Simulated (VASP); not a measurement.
# Sc3InB (Pm-3m) in VASP: notebook

Sc3InB is run at these levels: r2SCAN; tasks: single point.

Program: VASP 6.6.1. These are calculated values, not measurements. Logs are shortened: lines on timing, memory, paths and dates and some standing lists are left out, and cuts for length are marked.

### 1 The cell of the first run

The structure is cubic, space group Pm-3m (No. 221). Conventional cell: a = 4.588 Å, b = 4.588 Å, c = 4.588 Å, α = 90.00°, β = 90.00°, γ = 90.00°. Sc (site symmetry 4/mmm) has 2 B at 2.29 Å within 3.0 Å. In (site symmetry m-3m) has 12 Sc at 3.24 Å and 8 B at 3.97 Å within 4.3 Å. B (site symmetry m-3m) has 6 Sc at 2.29 Å within 3.0 Å.

### 2 Single point, r2SCAN

Input file POSCAR:

```
Sc3InB
1.0
    4.5881340300      0.0000000000      0.0000000000
    0.0000000000      4.5881340300      0.0000000000
    0.0000000000      0.0000000000      4.5881340300
Sc In B
3 1 1
Direct
    0.0000000000      0.5000000000      0.5000000000
    0.5000000000      0.0000000000      0.5000000000
    0.5000000000      0.5000000000      0.0000000000
    0.0000000000      0.0000000000      0.0000000000
    0.5000000000      0.5000000000      0.5000000000
```

Input file INCAR.step1:

```
PREC     = Accurate       # precision mode
ENCUT    = 520            # plane-wave cutoff, eV
ISMEAR   = -1             # smearing method
SIGMA    = 0.1            # smearing width, eV
LREAL    = False          # projectors in reciprocal space
LASPH    = True           # aspherical terms in the spheres
NELM     = 100            # most SCF steps
NBANDS   = 32             # bands
GGA      = PE             # functional
ALGO     = Normal         # electronic algorithm
EDIFF    = 1E-4           # SCF threshold, eV
LWAVE    = True           # write WAVECAR
LCHARG   = False          # write CHGCAR
```

Input file INCAR.step2:

```
PREC     = Accurate       # precision mode
ENCUT    = 520            # plane-wave cutoff, eV
EDIFF    = 1E-6           # SCF threshold, eV
ISMEAR   = -1             # smearing method
SIGMA    = 0.1            # smearing width, eV
LREAL    = False          # projectors in reciprocal space
LASPH    = True           # aspherical terms in the spheres
NELM     = 100            # most SCF steps
ALGO     = Normal         # electronic algorithm
ISIF     = 2              # what is computed and relaxed
LWAVE    = False          # write WAVECAR
LCHARG   = False          # write CHGCAR
METAGGA  = R2SCAN         # meta-GGA
LMIXTAU  = True         
NBANDS   = 32             # bands
ISTART   = 1
```

Input file KPOINTS:

```
Automatic mesh
0
Gamma
  7 7 7
```

Potentials or basis: VASP PAW PBE potentials, release 64 (Sc_sv, In_d, B).

Command:

```sh
$ cat potpaw_PBE.64/Sc_sv/POTCAR potpaw_PBE.64/In_d/POTCAR potpaw_PBE.64/B/POTCAR > POTCAR
$ cp INCAR.step1 INCAR
$ mpirun -np 1 vasp_std > vasp.out
$ cp INCAR.step2 INCAR
$ mpirun -np 1 vasp_std > vasp.out
```

OUTCAR:

```text
PREC = Accurate
   ENCUT = 520
   EDIFF = 1E-6
   ISMEAR = -1
   LREAL = False
   LASPH = True
   NELM = 100
   ISIF = 2
   METAGGA = R2SCAN
   ISTART = 1

 ion  position               nearest neighbor table
   1  0.000  0.500  0.500-   5 2.29   5 2.29   4 3.24   2 3.24   3 3.24   4 3.24   2 3.24   4 3.24
                             4 3.24   2 3.24   3 3.24   3 3.24   3 3.24   2 3.24
   2  0.500  0.000  0.500-   5 2.29   5 2.29   4 3.24   1 3.24   3 3.24   4 3.24   1 3.24   3 3.24
                             3 3.24   3 3.24   1 3.24   4 3.24   4 3.24   1 3.24
   3  0.500  0.500  0.000-   5 2.29   5 2.29   4 3.24   1 3.24   1 3.24   2 3.24   2 3.24   2 3.24
                             4 3.24   2 3.24   1 3.24   4 3.24   1 3.24   4 3.24
   4  0.000  0.000  0.000-   1 3.24   2 3.24   3 3.24   1 3.24   2 3.24   1 3.24   3 3.24   1 3.24
                             2 3.24   3 3.24   2 3.24   3 3.24
   5  0.500  0.500  0.500-   1 2.29   2 2.29   3 2.29   3 2.29   2 2.29   1 2.29

  LATTYP: Found a simple cubic cell.
 ALAT       =     4.5881340300

  Lattice vectors:

 A1 = (   4.5881340300,   0.0000000000,   0.0000000000)
 A2 = (   0.0000000000,   4.5881340300,   0.0000000000)
 A3 = (   0.0000000000,   0.0000000000,   4.5881340300)

Analysis of symmetry for initial positions (statically):
=====================================================================
 Subroutine PRICEL returns:
 Original cell was already a primitive cell.

 Routine SETGRP: Setting up the symmetry group for a
 simple cubic supercell.

 Subroutine GETGRP returns: Found 48 space group operations
 (whereof 48 operations were pure point group operations)
 out of a pool of 48 trial point group operations.

The static configuration has the point symmetry O_h .

Analysis of symmetry for dynamics (positions and initial velocities):
=====================================================================
 Subroutine PRICEL returns:
 Original cell was already a primitive cell.

 Routine SETGRP: Setting up the symmetry group for a
 simple cubic supercell.

 Subroutine GETGRP returns: Found 48 space group operations
 (whereof 48 operations were pure point group operations)
 out of a pool of 48 trial point group operations.

The dynamic configuration has the point symmetry O_h .

 Subroutine INISYM returns: Found 48 space group operations
 (whereof 48 operations are pure point group operations),
 and found     1 'primitive' translations

[... 96 lines left out ...]
   LREAL  =      F    real-space projection
   EDIFFG = 0.1E-04   stopping-criterion for IOM
   NSW    =      0    number of steps for IOM
   IBRION =     -1    ionic relax: 0-MD 1-quasi-New 2-CG
   NFREE  =      0    steps in history (QN), initial steepest desc. (CG)
   ISIF   =      2    stress and relaxation
   ISYM   =      2    0-nonsym 1-usesym 2-fastsym
   POTIM  = 0.5000    time-step for ionic-motion
   TEBEG  =    0.0;   TEEND  =   0.0 temperature during run
   PSTRESS=    0.0 pullay stress
   NELECT =      49.0000    total number of electrons
   NUPDOWN=      -1.0000    fix difference up-down
   EMIN   =  10.00;   EMAX   =-10.00  energy-range for DOS
   EFERMI =   0.00;   METHOD = LEGACY
   ISMEAR =    -1;   SIGMA  =   0.10  broadening in eV -4-tet -1-fermi 0-gaus
   EFERMI_NEDOS =   21; number of points for ismear=-14 and -15
   IALGO  =     38    algorithm
   IMIX   =      4    mixing-type and parameters
     AMIX     =   0.40;   BMIX     =  1.00
     AMIX_MAG =   1.60;   BMIX_MAG =  1.00
  volume/ion in A,a.u.               =      19.32       130.36
  Fermi-wavevector in a.u.,A,eV,Ry     =   1.305682  2.467381 23.195288  1.704806
  Thomas-Fermi vector in A             =   2.436535
   LORBIT       =      0    0 simple, 1 ext, 2 COOP (PROOUT), +10 PAW based schemes
   METAGGA = R2SCAN    functional components
   LHFCALC =     F    Hartree Fock is set to
   AEXX    =    0.0000 exact exchange contribution
   IVDW    =     0    specifies the selected vdW correction
   LEPSILON=     F    determine dielectric tensor
   LRPA    =     F    only Hartree local field effects (RPA)
 non-spin polarized calculation
  energy-cutoff  :      520.00
  volume of cell :       96.58
 maximum number of plane-waves:      2620
 NGX is ok and might be reduce to    36
   NGX = 17   NGY = 17   NGZ = 17

 number of electron      48.9999998 magnetization

 Free energy of the ion-electron system (eV)
  ---------------------------------------------------
  ext. energy  EPLUGINS =         0.00000000
  ---------------------------------------------------
  free energy    TOTEN  =       -66.45072862 eV

  energy without entropy =      -66.32418991  energy(sigma->0) =      -66.38745927

 E-fermi :   4.9108     XC(G=0): -11.2931

 val. band max:        4.9021407560   @ k =   0.2857   0.0000   0.0000
 cond. band min:       4.9546626305   @ k =   0.1429   0.1429   0.0000
 fundamental gap:      0.0525218746
 Fermi energy:         4.9107956862

 k-point     1 :       0.0000    0.0000    0.0000
  band No.  band energies     occupation
      1     -45.9842      2.00000
      2     -45.9137      2.00000
      3     -45.9137      2.00000
      4     -23.8018      2.00000
      5     -23.8018      2.00000
      6     -23.8018      2.00000
[... 689 lines left out ...]
     31       7.3068      0.00000
     32       8.4814      0.00000

------------------------ aborting loop because EDIFF is reached ----------------------------------------

  FORCE on cell =-STRESS in cart. coord.  units (eV):
  Direction    XX          YY          ZZ          XY          YZ          ZX
  --------------------------------------------------------------------------------------
  -------------------------------------------------------------------------------------
  Total        3.6017938      3.6017938      3.6017938      0.0000000     -0.0000000     -0.0000000
  in kB       59.7476930     59.7476930     59.7476930      0.0000000     -0.0000000     -0.0000000
  external PRESSURE =      59.7476930 kB  Pullay stress =       0.0000000 kB

 VOLUME and BASIS-vectors are now :
 -----------------------------------------------------------------------------
  energy-cutoff  :      520.00
  volume of cell :       96.58
      direct lattice vectors                 reciprocal lattice vectors
     4.588134030  0.000000000  0.000000000     0.217953528  0.000000000  0.000000000
     0.000000000  4.588134030  0.000000000     0.000000000  0.217953528  0.000000000
     0.000000000  0.000000000  4.588134030     0.000000000  0.000000000  0.217953528

 POSITION                                       TOTAL-FORCE (eV/Angst)
 -----------------------------------------------------------------------------------
      0.00000      2.29407      2.29407         0.000000      0.000000      0.000000
      2.29407      0.00000      2.29407         0.000000      0.000000      0.000000
      2.29407      2.29407      0.00000         0.000000      0.000000      0.000000
      0.00000      0.00000      0.00000         0.000000      0.000000      0.000000
      2.29407      2.29407      2.29407         0.000000      0.000000      0.000000
 -----------------------------------------------------------------------------------
    total drift:                                0.000000      0.000000      0.000000

  FREE ENERGIE OF THE ION-ELECTRON SYSTEM (eV)
  ---------------------------------------------------
  free  energy   TOTEN  =       -66.4507286229 eV

  energy  without entropy=      -66.3241899102  energy(sigma->0) =      -66.38745927
```

It took 1.8 min on 1 thread of Intel Xeon 6975P-C (Granite Rapids), shared host; peak memory 0.24 GiB.

What came out:

```yaml
Free_energy: -66.4507 eV
Pressure: 6.0 GPa
Band_gap_on_the_k_mesh: zero (an odd number of electrons rules out a gap without spin polarisation)
```

Caveat: the cell stands under pressure; the PAW data sets were made with another functional, which shifts forces and pressure a little; spin-orbit coupling is left out, which moves the levels of the heavy elements.

### 3 Single point, r2SCAN

This run uses another cell than the first one, of 19.73 Å³/atom.

POSCAR, as its differences from that of step 2:

```diff
@@ -2,5 +2,5 @@
 1.0
-    4.5881340300      0.0000000000      0.0000000000
-    0.0000000000      4.5881340300      0.0000000000
-    0.0000000000      0.0000000000      4.5881340300
+    4.6204458900      0.0000000000      0.0000000000
+    0.0000000000      4.6204458900      0.0000000000
+    0.0000000000      0.0000000000      4.6204458900
 Sc In B
```

Input file INCAR.step1:

```
SYSTEM = Sc3InB
PREC     = Accurate       ! precision mode
ENCUT    = 520            ! plane-wave cutoff, eV
ISMEAR   = -1             ! smearing method
SIGMA    = 0.1            ! smearing width, eV
LREAL    = .FALSE.        ! projectors in reciprocal space
LASPH    = .TRUE.         ! aspherical terms in the spheres
NELM     = 80             ! most SCF steps
NBANDS   = 32             ! bands
GGA      = PE             ! functional
ALGO     = Normal         ! electronic algorithm
EDIFF    = 1E-4           ! SCF threshold, eV
LWAVE    = .TRUE.         ! write WAVECAR
LCHARG   = .FALSE.        ! write CHGCAR
```

Input file INCAR.step2:

```
SYSTEM = Sc3InB
PREC     = Accurate       ! precision mode
ENCUT    = 520            ! plane-wave cutoff, eV
EDIFF    = 1E-6           ! SCF threshold, eV
ISMEAR   = -1             ! smearing method
SIGMA    = 0.1            ! smearing width, eV
LREAL    = .FALSE.        ! projectors in reciprocal space
LASPH    = .TRUE.         ! aspherical terms in the spheres
NELM     = 80             ! most SCF steps
ALGO     = Normal         ! electronic algorithm
ISIF     = 2              ! what is computed and relaxed
LWAVE    = .FALSE.        ! write WAVECAR
LCHARG   = .FALSE.        ! write CHGCAR
METAGGA  = R2SCAN         ! meta-GGA
LMIXTAU  = .TRUE.       
NBANDS   = 32             ! bands
ISTART   = 1
```

Input file KPOINTS:

```
Automatic mesh
0
G
  7 7 7
  0 0 0
```

Potentials or basis: VASP PAW PBE potentials, release 64 (Sc_sv, In_d, B).

Command:

```sh
$ cat potpaw_PBE.64/Sc_sv/POTCAR potpaw_PBE.64/In_d/POTCAR potpaw_PBE.64/B/POTCAR > POTCAR
$ cp INCAR.step1 INCAR
$ mpirun -np 1 vasp_std > vasp.out
$ cp INCAR.step2 INCAR
$ mpirun -np 1 vasp_std > vasp.out
```

Wall time 99 s (1 thread of Intel Xeon 6975P-C (Granite Rapids), shared host); peak memory 0.25 GiB.

The run converged. Its results:

```yaml
Free_energy: -66.5147 eV
Pressure: 3.9 GPa
Band_gap_on_the_k_mesh: zero (an odd number of electrons rules out a gap without spin polarisation)
```

Levels at points of the mesh, in eV from the Fermi level:
```
           k point  band 23  band 24  band 25  band 26  band 27  band 28
(0.00, 0.00, 0.00)     0.12     0.12     0.49     0.49     0.49     3.11
```

Caveat: the cell stands under pressure; the PAW data sets were made with another functional, which shifts forces and pressure a little; spin-orbit coupling is left out, which moves the levels of the heavy elements.

### 4 Single point, r2SCAN

This run uses another cell than the first one, of 20.14 Å³/atom.

POSCAR, as its differences from that of step 3:

```diff
@@ -2,5 +2,5 @@
 1.0
-    4.6204458900      0.0000000000      0.0000000000
-    0.0000000000      4.6204458900      0.0000000000
-    0.0000000000      0.0000000000      4.6204458900
+    4.6523120500      0.0000000000      0.0000000000
+    0.0000000000      4.6523120500      0.0000000000
+    0.0000000000      0.0000000000      4.6523120500
 Sc In B
```

Input file INCAR.step1:

```
PREC = Accurate
ENCUT = 520
ISMEAR = -1
SIGMA = 0.1
LREAL = F
LASPH = T
NELM = 80
NBANDS = 32
GGA = PE
ALGO = Normal
EDIFF = 1E-4
LWAVE = T
LCHARG = F
```

Input file INCAR.step2:

```
PREC = Accurate
ENCUT = 520
EDIFF = 1E-6
ISMEAR = -1
SIGMA = 0.1
LREAL = F
LASPH = T
NELM = 80
ALGO = Normal
ISIF = 2
LWAVE = F
LCHARG = F
METAGGA = R2SCAN
LMIXTAU = T
NBANDS = 32
ISTART = 1
```

Input file KPOINTS:

```
Automatic mesh
0
Gamma
  7 7 7
```

Command:

```sh
$ cat potpaw_PBE.64/Sc_sv/POTCAR potpaw_PBE.64/In_d/POTCAR potpaw_PBE.64/B/POTCAR > POTCAR
$ cp INCAR.step1 INCAR
$ mpirun -np 1 vasp_std > vasp.out
$ cp INCAR.step2 INCAR
$ mpirun -np 1 vasp_std > vasp.out
```

It took 1.7 min on 1 thread of Intel Xeon 6975P-C (Granite Rapids), shared host; peak memory 0.25 GiB.

The run converged. Its results:

```
Free energy            : -66.5530 eV
Pressure               : 2.0 GPa
Band gap on the k mesh : zero (an odd number of electrons rules out a gap without spin polarisation)
```

Levels at points of the mesh, in eV from the Fermi level:
| k point | band 22 | band 23 | band 24 | band 25 | band 26 | band 27 | band 28 | band 29 |
| --- | --- | --- | --- | --- | --- | --- | --- | --- |
| (0.00, 0.00, 0.00) | -0.28 | 0.11 | 0.11 | 0.49 | 0.49 | 0.49 | 3.03 | 3.03 |

Caveat: the PAW data sets were made with another functional, which shifts forces and pressure a little; spin-orbit coupling is left out, which moves the levels of the heavy elements.

### 5 Single point, r2SCAN

This run uses another cell than the first one, of 20.55 Å³/atom.

POSCAR, as its differences from that of step 4:

```diff
@@ -2,5 +2,5 @@
 1.0
-    4.6523120500      0.0000000000      0.0000000000
-    0.0000000000      4.6523120500      0.0000000000
-    0.0000000000      0.0000000000      4.6523120500
+    4.6837475400      0.0000000000      0.0000000000
+    0.0000000000      4.6837475400      0.0000000000
+    0.0000000000      0.0000000000      4.6837475400
 Sc In B
```

Input file INCAR.step1:

```
PREC = Accurate
ENCUT = 520
ISMEAR = -1
SIGMA = 0.1
LREAL = False
LASPH = True
NELM = 100
NBANDS = 32
GGA = PE
ALGO = Normal
EDIFF = 1E-4
LWAVE = True
LCHARG = False
```

Input file INCAR.step2:

```
PREC = Accurate
ENCUT = 520
EDIFF = 1E-6
ISMEAR = -1
SIGMA = 0.1
LREAL = False
LASPH = True
NELM = 100
ALGO = Normal
ISIF = 2
LWAVE = False
LCHARG = True
METAGGA = R2SCAN
LMIXTAU = True
LELF = True
LVHAR = True
NBANDS = 32
ISTART = 1
```

KPOINTS is that of step 4.

Command:

```sh
$ cat potpaw_PBE.64/Sc_sv/POTCAR potpaw_PBE.64/In_d/POTCAR potpaw_PBE.64/B/POTCAR > POTCAR
$ cp INCAR.step1 INCAR
$ mpirun -np 1 vasp_std > vasp.out
$ cp INCAR.step2 INCAR
$ mpirun -np 1 vasp_std > vasp.out
```

Wall time 2 min (1 thread of Intel Xeon 6975P-C (Granite Rapids), shared host); peak memory 0.25 GiB.

The run converged. Its results:

| Quantity | Value |
| --- | --- |
| Free energy | -66.5679 eV |
| Pressure | 0.2 GPa |
| Band gap on the k mesh | zero (an odd number of electrons rules out a gap without spin polarisation) |

Levels at points of the mesh, in eV from the Fermi level:
| k point | band 22 | band 23 | band 24 | band 25 | band 26 | band 27 | band 28 | band 29 |
| --- | --- | --- | --- | --- | --- | --- | --- | --- |
| (0.00, 0.00, 0.00) | -0.31 | 0.11 | 0.11 | 0.49 | 0.49 | 0.49 | 2.96 | 2.96 |

Caveat: the PAW data sets were made with another functional, which shifts forces and pressure a little; spin-orbit coupling is left out, which moves the levels of the heavy elements.

### 6 Summary

```tsv
cell	gap on the mesh (eV)	pressure (GPa)
a = 4.588 Å, 5 atoms	none	6.0
a = 4.620 Å, 5 atoms	none	3.9
a = 4.652 Å, 5 atoms	none	2.0
a = 4.684 Å, 5 atoms	none	0.2
```

Alike in all rows: task single point; level r2SCAN; potentials or basis VASP PAW PBE potentials, release 64 (Sc_sv, In_d, B); no spin polarisation; k mesh 7 × 7 × 7; cutoff (eV) 520; smearing fermi-dirac 0.1 eV.

Caveats: the PAW data sets were made with another functional, which shifts forces and pressure a little; spin-orbit coupling is left out, which moves the levels of the heavy elements; the cell stands under pressure (at least some runs).

Absolute energies hang on the potentials; compare differences alone.
